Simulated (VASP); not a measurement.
Crystal: LaCu2Ni3.

```xyz
6
Lattice="5.0414 0.0000 0.0000 -2.5207 4.3659 0.0000 0.0000 0.0000 3.9278" Properties=species:S:1:pos:R:3 pbc="T T T"
La    0.0000    0.0000    0.0000
Cu    0.0000    2.9106    0.0000
Cu    2.5207    1.4553    0.0000
Ni    2.5207    0.0000    1.9639
Ni   -1.2603    2.1830    1.9639
Ni    1.2603    2.1830    1.9639
```

The cell comes from a database or a generator and needn't be the stable form of this composition.

- Program: VASP 6.6.1
- Task: relaxation of cell and atoms
- Functional: PBE
- Potentials or basis: VASP PAW PBE potentials, release 64 (La, Cu, Ni)
- Cutoff: 600 eV
- k mesh: 6 × 6 × 4
- Occupations: gaussian, width 0.1 eV
- Spin: no spin polarisation

At the start: pressure 4.6 GPa; volume 14.41 Å³/atom.

Question: Where does the relaxation end?

Answer: Over 3 steps the energy falls by 7.3 meV/atom and the volume is 14.93 Å³/atom (+3.6 %); space group P6/mmm (No. 191, to 0.05 Å).

The path:
| step | energy change (eV) | largest force (eV/Å) | pressure (GPa) | volume (Å³) |
| --- | --- | --- | --- | --- |
| 1 | 0.0000 | 0.0000 | 4.61 | 86.45 |
| 2 | -0.0244 | 0.0000 | -2.77 | 91.75 |
| 3 | -0.0439 | 0.0000 | 0.03 | 89.56 |

Final structure:
```
La Cu Ni
1.0
     5.09628    0.00000    0.00000
    -2.54814    4.41350    0.00000
     0.00000    0.00000    3.98194
La Cu Ni
1 2 3
Cartesian
  0.0000 0.0000 0.0000
  0.0000 2.9423 0.0000
  2.5481 1.4712 3.9819
  2.5481 0.0000 1.9910
  -1.2741 2.2068 1.9910
  1.2741 2.2068 1.9910
```

Caveat: the k mesh is coarse (spacing up to 0.40 Å⁻¹), so the values aren't converged.

The PBE cell relaxation behind this (6 atoms in its input) took 12 min of wall time on one MPI rank of Intel Xeon Platinum 8488C (Sapphire Rapids). Command: `mpirun -np 1 vasp_std > vasp.out`. The host was shared, so the time is rough.
